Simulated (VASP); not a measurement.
# ScCo (Pm-3m) in VASP: notebook

Runs on ScCo. Level: LDA. Tasks: single point.

Program: VASP 6.6.1. These are calculated values, not measurements. Logs are shortened: lines on timing, memory, paths and dates and some standing lists are left out, and cuts for length are marked.

**1. The crystal as given**

It takes space group Pm-3m (No. 221, cubic). Conventional cell: a = 3.145 Å, b = 3.145 Å, c = 3.145 Å, α = 90.00°, β = 90.00°, γ = 90.00°. Around Sc (site symmetry m-3m) lie 8 Co at 2.72 Å. Around Co (site symmetry m-3m) lie 8 Sc at 2.72 Å.

**2. Single point, LDA, collinear spin, typed start**

INCAR

```
PREC = Accurate
ENCUT = 520
EDIFF = 1E-6
ISMEAR = -1
SIGMA = 0.1
LREAL = False
LASPH = True
NELM = 150
ALGO = Normal
ISIF = 2
LWAVE = False
LCHARG = True
ISPIN = 2
MAGMOM = 0 1.167
LORBIT = 11
NUPDOWN = 1.167
LMAXMIX = 4
GGA = CA
LELF = True
LVHAR = True
NBANDS = 21
```

KPOINTS

```
Automatic mesh
0
Gamma
  7 7 7
```

POSCAR

```
ScCo
1.0
    3.1450000000      0.0000000000      0.0000000000
    0.0000000000      3.1450000000      0.0000000000
    0.0000000000      0.0000000000      3.1450000000
Sc Co
1 1
Direct
    0.5000000000      0.5000000000      0.5000000000
    0.0000000000      0.0000000000      0.0000000000
```

Potentials or basis: VASP PAW LDA potentials, release 64 (Sc_sv, Co).

Started as:

```
> cat potpaw_LDA.64/Sc_sv/POTCAR potpaw_LDA.64/Co/POTCAR > POTCAR
> mpirun -np 1 vasp_std > vasp.out
```

OUTCAR:

```text
PREC = Accurate
   ENCUT = 520
   EDIFF = 1E-6
   ISMEAR = -1
   LREAL = False
   LASPH = True
   NELM = 150
   ISIF = 2
   ISPIN = 2
   LORBIT = 11
   NUPDOWN = 1.167
   GGA = CA

 ion  position               nearest neighbor table
   1  0.500  0.500  0.500-   2 2.72   2 2.72   2 2.72   2 2.72   2 2.72   2 2.72   2 2.72   2 2.72

   2  0.000  0.000  0.000-   1 2.72   1 2.72   1 2.72   1 2.72   1 2.72   1 2.72   1 2.72   1 2.72

  LATTYP: Found a simple cubic cell.
 ALAT       =     3.1450000000

  Lattice vectors:

 A1 = (   3.1450000000,   0.0000000000,   0.0000000000)
 A2 = (   0.0000000000,   3.1450000000,   0.0000000000)
 A3 = (   0.0000000000,   0.0000000000,   3.1450000000)

Analysis of symmetry for initial positions (statically):
=====================================================================
 Subroutine PRICEL returns:
 Original cell was already a primitive cell.

 Routine SETGRP: Setting up the symmetry group for a
 simple cubic supercell.

 Subroutine GETGRP returns: Found 48 space group operations
 (whereof 48 operations were pure point group operations)
 out of a pool of 48 trial point group operations.

The static configuration has the point symmetry O_h .

Analysis of symmetry for dynamics (positions and initial velocities):
=====================================================================
 Subroutine PRICEL returns:
 Original cell was already a primitive cell.

 Routine SETGRP: Setting up the symmetry group for a
 simple cubic supercell.

 Subroutine GETGRP returns: Found 48 space group operations
 (whereof 48 operations were pure point group operations)
 out of a pool of 48 trial point group operations.

The dynamic configuration has the point symmetry O_h .

Analysis of structural, dynamic, and magnetic symmetry:
=====================================================================
 Subroutine PRICEL returns:
 Original cell was already a primitive cell.

 Routine SETGRP: Setting up the symmetry group for a
 simple cubic supercell.

 Subroutine GETGRP returns: Found 48 space group operations
 (whereof 48 operations were pure point group operations)
 out of a pool of 48 trial point group operations.

The overall configuration has the point symmetry O_h .

 Subroutine INISYM returns: Found 48 space group operations
 (whereof 48 operations are pure point group operations),
 and found     1 'primitive' translations

----------------------------------------------------------------------------------------

                                     Primitive cell

  volume of cell :      31.1073

  direct lattice vectors                    reciprocal lattice vectors
     3.145000000  0.000000000  0.000000000     0.317965024  0.000000000  0.000000000
     0.000000000  3.145000000  0.000000000     0.000000000  0.317965024  0.000000000
     0.000000000  0.000000000  3.145000000     0.000000000  0.000000000  0.317965024

  length of vectors
     3.145000000  3.145000000  3.145000000     0.317965024  0.317965024  0.317965024

  position of ions in fractional coordinates (direct lattice)
     0.500000000  0.500000000  0.500000000
     0.000000000  0.000000000  0.000000000

  ion indices of the primitive-cell ions
   primitive index   ion index
                 1           1
                 2           2

----------------------------------------------------------------------------------------

 KPOINTS: Automatic mesh

Automatic generation of k-mesh.
 Grid dimensions read from file:
 generate k-points for:    7    7    7

 Generating k-lattice:

  Cartesian coordinates                     Fractional coordinates (reciprocal lattice)
     0.045423575  0.000000000  0.000000000     0.142857143  0.000000000  0.000000000
     0.000000000  0.045423575  0.000000000     0.000000000  0.142857143  0.000000000
     0.000000000  0.000000000  0.045423575     0.000000000  0.000000000  0.142857143

  Length of vectors
     0.045423575  0.045423575  0.045423575

  Shift w.r.t. Gamma in fractional coordinates (k-lattice)
     0.000000000  0.000000000  0.000000000

 Subroutine IBZKPT returns following result:
 ===========================================

 Found     20 irreducible k-points:

 Following reciprocal coordinates:
            Coordinates               Weight
  0.000000  0.000000  0.000000      1.000000
  0.142857  0.000000  0.000000      6.000000
  0.285714  0.000000  0.000000      6.000000
  0.428571  0.000000  0.000000      6.000000
  0.142857  0.142857  0.000000     12.000000
  0.285714  0.142857  0.000000     24.000000
[... 12 lines left out ...]
  0.428571  0.428571  0.285714     24.000000
  0.428571  0.428571  0.428571      8.000000
   k-points           NKPTS =     20   k-points in BZ     NKDIM =     20   number of bands    NBANDS=     21
   number of dos      NEDOS =    301   number of ions     NIONS =      2
   total plane-waves  NPLWV =  13824
   dimension x,y,z NGX =    24 NGY =   24 NGZ =   24
   dimension x,y,z NGXF=    48 NGYF=   48 NGZF=   48
   ions per type =               1   1
   NGX,Y,Z   is equivalent  to a cutoff of  12.69, 12.69, 12.69 a.u.
   NGXF,Y,Z  is equivalent  to a cutoff of  25.37, 25.37, 25.37 a.u.
 SYSTEM =  unknown system
   PREC   = accura    normal or accurate (medium, high low for compatibility)
   ISTART =      0    job   : 0-new  1-cont  2-samecut
   ICHARG =      2    charge: 1-file 2-atom 10-const
   ISPIN  =      2    spin polarized calculation?
   LNONCOLLINEAR =      F non collinear calculations
   LSORBIT =      F    spin-orbit coupling
   LASPH  =      T    aspherical Exc in radial PAW
   ENCUT  =  520.0 eV  38.22 Ry    6.18 a.u.   5.85  5.85  5.85*2*pi/ulx,y,z
   NELM   =    150;   NELMIN=  2; NELMDL= -5     # of ELM steps
   EDIFF  = 0.1E-05   stopping-criterion for ELM
   LREAL  =      F    real-space projection
   EDIFFG = 0.1E-04   stopping-criterion for IOM
   NSW    =      0    number of steps for IOM
   IBRION =     -1    ionic relax: 0-MD 1-quasi-New 2-CG
   NFREE  =      0    steps in history (QN), initial steepest desc. (CG)
   ISIF   =      2    stress and relaxation
   ISYM   =      2    0-nonsym 1-usesym 2-fastsym
   POTIM  = 0.5000    time-step for ionic-motion
   TEBEG  =    0.0;   TEEND  =   0.0 temperature during run
   PSTRESS=    0.0 pullay stress
   NELECT =      20.0000    total number of electrons
   NUPDOWN=       1.1670    fix difference up-down
   EMIN   =  10.00;   EMAX   =-10.00  energy-range for DOS
   EFERMI =   0.00;   METHOD = LEGACY
   ISMEAR =    -1;   SIGMA  =   0.10  broadening in eV -4-tet -1-fermi 0-gaus
   EFERMI_NEDOS =   21; number of points for ismear=-14 and -15
   IALGO  =     38    algorithm
   IMIX   =      4    mixing-type and parameters
     AMIX     =   0.40;   BMIX     =  1.00
     AMIX_MAG =   1.60;   BMIX_MAG =  1.00
  volume/ion in A,a.u.               =      15.55       104.96
  Fermi-wavevector in a.u.,A,eV,Ry     =   1.412963  2.670113 27.163555  1.996465
  Thomas-Fermi vector in A             =   2.534658
   LORBIT       =     11    0 simple, 1 ext, 2 COOP (PROOUT), +10 PAW based schemes
   GGA     = CA    functional components
   LHFCALC =     F    Hartree Fock is set to
   AEXX    =    0.0000 exact exchange contribution
   IVDW    =     0    specifies the selected vdW correction
   LEPSILON=     F    determine dielectric tensor
   LRPA    =     F    only Hartree local field effects (RPA)
 spin polarized calculation
  energy-cutoff  :      520.00
  volume of cell :       31.11
 maximum number of plane-waves:       861
 NGX is ok and might be reduce to    24
   NGX = 11   NGY = 11   NGZ = 11

 number of electron      19.9999992 magnetization       1.1669999

 Free energy of the ion-electron system (eV)
  ---------------------------------------------------
  ext. energy  EPLUGINS =         0.00000000
  ---------------------------------------------------
  free energy    TOTEN  =       -15.31303353 eV

  energy without entropy =      -15.22077203  energy(sigma->0) =      -15.26690278

 E-fermi :   5.8103     XC(G=0): -11.9969

 val. band max:        6.4293142673   @ k =   0.4286   0.2857   0.1429
 cond. band min:       5.8168095052   @ k =   0.1429   0.1429   0.1429
 fundamental gap:     -0.6125047621
 Fermi energy:         6.6033515970

 spin component 1

 k-point     1 :       0.0000    0.0000    0.0000
  band No.  band energies     occupation
      1     -41.9362      1.00000
      2     -20.7780      1.00000
      3     -20.7780      1.00000
      4     -20.7780      1.00000
      5      -0.3311      1.00000
      6       3.1456      1.00000
[... 13 lines left out ...]
     20      21.2369      0.00000
     21      23.3372      0.00000

 k-point     2 :       0.1429    0.0000    0.0000
  band No.  band energies     occupation
      1     -41.9293      1.00000
      2     -20.8458      1.00000
      3     -20.7729      1.00000
      4     -20.7729      1.00000
      5       0.0381      1.00000
      6       3.2706      1.00000
[... 13 lines left out ...]
     20      21.7529      0.00000
     21      24.7452      0.00000

 k-point     3 :       0.2857    0.0000    0.0000
  band No.  band energies     occupation
      1     -41.9137      1.00000
      2     -20.9956      1.00000
      3     -20.7613      1.00000
      4     -20.7613      1.00000
      5       1.0630      1.00000
      6       3.5694      1.00000
[... 13 lines left out ...]
     20      21.7562      0.00000
     21      24.8890      0.00000
[... 361 lines left out ...]
 k-point    19 :       0.4286    0.4286    0.2857
  band No.  band energies     occupation
      1     -41.8483      1.00000
      2     -21.0365      1.00000
      3     -21.0349      1.00000
      4     -20.9166      1.00000
      5       3.7861      1.00000
      6       3.8770      1.00000
[... 13 lines left out ...]
     20      18.8701      0.00000
     21      18.8815      0.00000

 k-point    20 :       0.4286    0.4286    0.4286
  band No.  band energies     occupation
      1     -41.8368      1.00000
      2     -21.0236      1.00000
      3     -21.0225      1.00000
      4     -21.0225      1.00000
      5       4.0769      1.00000
      6       4.1875      1.00000
[... 13 lines left out ...]
     20      17.0472      0.00000
     21      17.5198      0.00000
 Fermi energy:         5.8102526112

 spin component 2

 k-point     1 :       0.0000    0.0000    0.0000
  band No.  band energies     occupation
      1     -41.9466      1.00000
      2     -20.7882      1.00000
      3     -20.7882      1.00000
      4     -20.7882      1.00000
      5      -0.1740      1.00000
      6       3.8439      1.00000
[... 13 lines left out ...]
     20      21.5053      0.00000
     21      23.5635      0.00000

 k-point     2 :       0.1429    0.0000    0.0000
  band No.  band energies     occupation
      1     -41.9397      1.00000
      2     -20.8558      1.00000
      3     -20.7831      1.00000
      4     -20.7831      1.00000
      5       0.1958      1.00000
      6       3.9871      1.00000
[... 13 lines left out ...]
     20      21.9926      0.00000
     21      24.9720      0.00000

 k-point     3 :       0.2857    0.0000    0.0000
  band No.  band energies     occupation
      1     -41.9241      1.00000
      2     -21.0051      1.00000
      3     -20.7716      1.00000
      4     -20.7716      1.00000
      5       1.2258      1.00000
      6       4.2207      1.00000
[... 13 lines left out ...]
     20      21.9534      0.00000
     21      24.9235      0.00000
[... 361 lines left out ...]
 k-point    19 :       0.4286    0.4286    0.2857
  band No.  band energies     occupation
      1     -41.8588      1.00000
      2     -21.0465      1.00000
      3     -21.0449      1.00000
      4     -20.9269      1.00000
      5       4.1839      1.00000
      6       4.5179      1.00000
[... 13 lines left out ...]
     20      19.0078      0.00000
     21      19.0352      0.00000

 k-point    20 :       0.4286    0.4286    0.4286
  band No.  band energies     occupation
      1     -41.8473      1.00000
      2     -21.0337      1.00000
      3     -21.0326      1.00000
      4     -21.0326      1.00000
      5       4.7321      0.99998
      6       4.8906      0.99990
[... 13 lines left out ...]
     20      17.1843      0.00000
     21      17.6579      0.00000

------------------------ aborting loop because EDIFF is reached ----------------------------------------

  FORCE on cell =-STRESS in cart. coord.  units (eV):
  Direction    XX          YY          ZZ          XY          YZ          ZX
  --------------------------------------------------------------------------------------
  -------------------------------------------------------------------------------------
  Total       -1.5301856     -1.5301856     -1.5301856      0.0000000     -0.0000000      0.0000000
  in kB      -78.8120734    -78.8120734    -78.8120734      0.0000000     -0.0000000      0.0000000
  external PRESSURE =     -78.8120734 kB  Pullay stress =       0.0000000 kB

 VOLUME and BASIS-vectors are now :
 -----------------------------------------------------------------------------
  energy-cutoff  :      520.00
  volume of cell :       31.11
      direct lattice vectors                 reciprocal lattice vectors
     3.145000000  0.000000000  0.000000000     0.317965024  0.000000000  0.000000000
     0.000000000  3.145000000  0.000000000     0.000000000  0.317965024  0.000000000
     0.000000000  0.000000000  3.145000000     0.000000000  0.000000000  0.317965024

 POSITION                                       TOTAL-FORCE (eV/Angst)
 -----------------------------------------------------------------------------------
      1.57250      1.57250      1.57250         0.000000      0.000000      0.000000
      0.00000      0.00000      0.00000         0.000000      0.000000      0.000000
 -----------------------------------------------------------------------------------
    total drift:                                0.000000      0.000000     -0.000000

  FREE ENERGIE OF THE ION-ELECTRON SYSTEM (eV)
  ---------------------------------------------------
  free  energy   TOTEN  =       -15.3130335286 eV

  energy  without entropy=      -15.2207720344  energy(sigma->0) =      -15.26690278

 total charge

# of ion       s       p       d       tot
------------------------------------------
    1        2.286   6.176   1.137   9.599
    2        0.513   0.327   7.333   8.173
--------------------------------------------------
tot          2.799   6.503   8.470  17.772

 magnetization (x)

# of ion       s       p       d       tot
------------------------------------------
    1        0.000   0.012  -0.028  -0.016
    2        0.037   0.034   1.057   1.127
--------------------------------------------------
tot          0.037   0.046   1.029   1.111
```

Run time: 25 s. Hardware: 1 thread of Intel Xeon Platinum 8259CL at 2.50GHz (Skylake/Cascade Lake), shared host; peak memory 0.14 GiB.

What came out:

```yaml
Free_energy: -15.3130 eV
Pressure: -7.9 GPa
Net_moment: 1.17 μB per cell
Site_moments: Sc -0.02; Co +1.13 μB
Valence_electrons_inside_the_program's_atomic_spheres: Sc 9.60; Co 8.17
```

Caveat: the total moment is fixed, so each spin has its own Fermi level.

**3. Single point, LDA, collinear spin, typed start**

INCAR

```
SYSTEM = ScCo
ALGO     = Normal         ! electronic algorithm
EDIFF    = 1E-7           ! SCF threshold, eV
ENCUT    = 520            ! plane-wave cutoff, eV
GGA      = CA             ! functional
ISIF     = 2              ! what is computed and relaxed
ISMEAR   = -1             ! smearing method
ISPIN    = 2              ! spin polarisation
LASPH    = .True.         ! aspherical terms in the spheres
LCHARG   = .True.         ! write CHGCAR
LELF     = .True.         ! ELF
LMAXMIX  = 4              ! l up to which the mixer works
LORBIT   = 11             ! projections on sites
LREAL    = .False.        ! projectors in reciprocal space
LVHAR    = .True.       
LWAVE    = .False.        ! write WAVECAR
MAGMOM   = 0 0.833        ! initial moments
NBANDS   = 21             ! bands
NELM     = 150            ! most SCF steps
NUPDOWN  = 0.833          ! fixed moment
PREC     = Accurate       ! precision mode
SIGMA    = 0.1            ! smearing width, eV
```

KPOINTS

```
k-points
0
Gamma
  7 7 7
  0 0 0
```

POSCAR is that of step 2.

Potentials or basis: VASP PAW LDA potentials, release 64 (Sc_sv, Co).

Started as:

```
> cat potpaw_LDA.64/Sc_sv/POTCAR potpaw_LDA.64/Co/POTCAR > POTCAR
> mpirun -np 1 vasp_std > vasp.out
```

Wall time 10 s (1 thread of Intel Xeon 6975P-C (Granite Rapids), shared host); peak memory 0.14 GiB.

It converged, with:

| Property | Result |
| --- | --- |
| Free energy | -15.4299 eV |
| Pressure | -9.4 GPa |
| Net moment | 0.83 μB per cell |
| Site moments | Sc -0.05; Co +0.87 μB |
| Valence electrons inside the program's atomic spheres | Sc 9.59; Co 8.18 |

Caveat: the total moment is fixed, so each spin has its own Fermi level.
